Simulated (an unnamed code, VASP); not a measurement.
# Cross-check of AlAs between VASP and the unnamed code, part 2 of 2

Aim: how closely do two programs agree when they are given the same cell, functional and k mesh? The structure shown is the start of the unnamed-code relaxation below; VASP solves that cell, so the two are compared at the walk's first step.

VASP 6.6.1 and the unnamed code.

So far. Step 6 (VASP: single point, LDA, start cell, pair 2): The run ends at a pressure of 2.43 GPa, with forces up to 0.10 eV/Å.

## Step 7: Side by side

What differs besides the data sets and the points named for the pairs above, as far as they apply: the data sets hold 18 valence electrons in the unnamed code (on its PAW soft_1 files) and 8 in VASP. Total energies have different zeros and are not compared.

Forces (eV/Å; atoms numbered as in POSCAR):

```
atom       unnamed x, y, z          VASP x, y, z
 Al1   0.000, 0.000, 0.097   0.000, 0.000, 0.105
 As2  0.000, 0.000, -0.097  0.000, 0.000, -0.105
```

The forces differ by 4.2 meV/Å r.m.s., which is 7.0 % of the r.m.s. force of 0.060 eV/Å (both taken over all components).

## Step 8: unnamed code: relaxation, LDA

The two programs are compared at the cell with which this relaxation starts, whose forces are those of its first step. The cell compared in this pair holds 44.14 Å³, against 43.45 Å³ for the pair before.

The structure compared here is the start of the unnamed-code relaxation; VASP solves that cell, so the two are compared at the walk's first step.

input.yaml reads:

```yaml
crystal:
  lattice:
    - [-0.0140721836, 2.800364529, 2.8144367126]
    - [2.800364529, -0.0140721836, 2.8144367126]
    - [2.7862923455, 2.7862923455, 0.0]
  atoms:
    - { symbol: Al, position: [0.0, 0.0, 0.0] }
    - { symbol: As, position: [0.75, 0.75, 0.75] }
  conventional_axes: [[0, 0, 1], [1, -1, 0], [1, 1, -1]]
kpoints:
  mp_grid: { grid: [12, 12, 12] }
hamiltonian:
  xc: lda
  pseudopotentials: { kind: paw, paw: { folder: soft_1 }, xc_functional: pbe }
scf:
  occupations: { method: gaussian, width: 0.02 }
output:
  forces: true
  stress: true
  eigenvalues: true
relax:
  adjacent_minimum: "off"
  f_tol: 0.001
  max_steps: 60
  cell: { stress_tol: 0.01, fix: [a, angles] }
```

Launch:

```
$ dft run input.yaml --threads 4 --pin off --max-ram 10240MiB --backend cpu --events-out ev --progress --plain --runs-dir out
```

Numbers of over 12 decimals in the logs are rounded to 6 here.

The program printed:

```text
[...]
Crystal: 2 atoms, lattice volume = 44.141 Å³
Basis set: ecut = 420 eV, 881 PW (Γ)
Bands: 13, of which v1, the nominal top of the filled ones, is band 9 counted from 1 (8 counted from 0)
Symmetry: 4 space group operations
[...]
k-points: 280 of 1728 (time reversal used)
[...]
--- Relaxed structure (3 steps of the walk, 3 accepted, 1 SCFs on fresh bases) ---
[...]
cell:  # Å, volume = 44.3686 Å³
    - [-0.014414, 2.800706, 2.828277]
    - [2.800706, -0.014414, 2.828277]
    - [2.7862923455, 2.7862923455, 4.9500057557987876e-11]
  atoms:
    - { symbol: Al, position: [0.000781717, 0.000781717, -0.000781717] }
    - { symbol: As, position: [0.749218, 0.749218, 0.750782] }
[key lines of the parts left out:]
SCF converged after 5 iterations
Free energy (F): -5287.494328 eV
Fermi energy:    6.778827 eV
P = ⅓ Tr σ = 0.3746 GPa (3.746 kbar)
```

The job ended after 15 s (4 threads of Arm Neoverse V2, shared host; peak memory 0.51 GiB).

## Step 9: VASP: single point, LDA, start cell, pair 3

The same cell, functional (in two slightly different forms), mesh and smearing now go to VASP, with its own data sets.

INCAR reads:

```
SYSTEM = AlAs
PREC = Accurate
ENCUT = 400
EDIFF = 1E-06
NELM = 120
ISMEAR = 0
SIGMA = 0.02
LREAL = .FALSE.
ALGO = Normal
GGA = CA
NBANDS = 10
LORBIT = 11
LWAVE = .FALSE.
LCHARG = .FALSE.
ISIF = 2
LASPH = .TRUE.
GGA_COMPAT = .FALSE.
EFERMI = MIDGAP
KPAR = 2
```

POSCAR reads:

```
AlAs
1.0
   -0.0140720000      2.8003650000      2.8144370000
    2.8003650000     -0.0140720000      2.8144370000
    2.7862920000      2.7862920000      0.0000000000
Al As
1 1
Direct
    0.0000000000      0.0000000000      0.0000000000
    0.7499999112      0.7499999112      0.7500001786
```

KPOINTS reads:

```
Automatic mesh
0
Gamma
12 12 12
0 0 0
```

Potentials, in the order of the species: Al and As (LDA family, release 64).

Launch:

```
$ mpirun -np 2 vasp_std
```

The program printed:

```text
[... set-up lines as in an earlier step ...]
 entering main loop
       N       E                     dE             d eps       ncg     rms          rms(c)
DAV:   1     0.101998500914E+02    0.10200E+02   -0.26334E+03  5722   0.482E+02
DAV:   2    -0.100782433805E+02   -0.20278E+02   -0.19382E+02  7370   0.824E+01
DAV:   3    -0.108323491014E+02   -0.75411E+00   -0.75304E+00  6888   0.167E+01
DAV:   4    -0.108371719113E+02   -0.48228E-02   -0.48224E-02  6660   0.159E+00
[...]
DAV:  10    -0.105120899654E+02   -0.10408E-04   -0.35917E-05  6206   0.323E-02    0.116E-02
DAV:  11    -0.105120912785E+02   -0.13131E-05   -0.25806E-06  6574   0.959E-03    0.662E-03
DAV:  12    -0.105120909101E+02    0.36839E-06   -0.14713E-06  3114   0.505E-03
   1 F= -.10512091E+02 E0= -.10512091E+02  d E =0.000000E+00
```

From OUTCAR (step 9):

```text
  Total        0.3418321      0.3418321      0.2646458      0.2284798      0.0000000      0.0000000
  in kB       12.4074834     12.4074834      9.6058538      8.2931351      0.0000017      0.0000017
  external PRESSURE =      11.4736069 kB  Pullay stress =       0.0000000 kB

 POSITION                                       TOTAL-FORCE (eV/Angst)
 -----------------------------------------------------------------------------------
      0.00000      0.00000      0.00000         0.000000      0.000000      0.087318
      4.17944      4.17944      4.22166        -0.000000     -0.000000     -0.087318
 -----------------------------------------------------------------------------------
    total drift:                               -0.000056     -0.000056      0.000011

  FREE ENERGIE OF THE ION-ELECTRON SYSTEM (eV)
  ---------------------------------------------------
  free  energy   TOTEN  =       -10.5120909101 eV

  energy  without entropy=      -10.5120909101  energy(sigma->0) =      -10.51209091

[... 1 part as in an earlier step ...]

[... 2 further parts left out ...]
[key lines of the parts left out:]
E-fermi :   4.6737
```

The run ends at a pressure of 1.15 GPa, with forces up to 0.087 eV/Å.

## Step 10: Comparison

What differs besides the data sets and the points named for the pairs above, as far as they apply: the data sets hold 18 valence electrons in the unnamed code (on its PAW soft_1 files) and 8 in VASP. Total energies have different zeros and are not compared.

Forces (eV/Å; atoms numbered as in POSCAR):

```
atom       unnamed x, y, z          VASP x, y, z
 Al1   0.000, 0.000, 0.085   0.000, 0.000, 0.087
 As2  0.000, 0.000, -0.085  0.000, 0.000, -0.087
```

The forces differ by 1.6 meV/Å r.m.s., which is 3.1 % of the r.m.s. force of 0.050 eV/Å (both taken over all components).

## Step 11: Summary of results

```
r.m.s. force difference (single point, LDA, start cell, pair 1) : 3.3 meV/Å
r.m.s. force difference (single point, LDA, start cell, pair 2) : 4.2 meV/Å
r.m.s. force difference (single point, LDA, start cell, pair 3) : 1.6 meV/Å
```

What this shows: The r.m.s. force difference is 4.2 meV/Å (single point, LDA, start cell, pair 2), within the 12 meV/Å picked in this series as the mark of a large difference. The data sets hold unlike numbers of valence electrons (18 in the unnamed code and 8 in VASP), so part of the differences may come from the potentials. 13 further pairs of this series are not shown here. How closely two codes agree says nothing of how well the functional describes the real material.

[Lines on the potential files, build, host, timing and source positions are cut from VASP's logs without a mark.]

[Logs are printed without paths, hosts, clocks, repeated set-up lines and the standing remarks that a program may print on its own settings, such as how far it seeks lower states.]

[Hosts, paths, dates, database ids (printed as entryN), source tags and the programs' standing remarks are cut or masked in the printed files.]

[VASP runs that did not converge can be left out without a line of their own.]
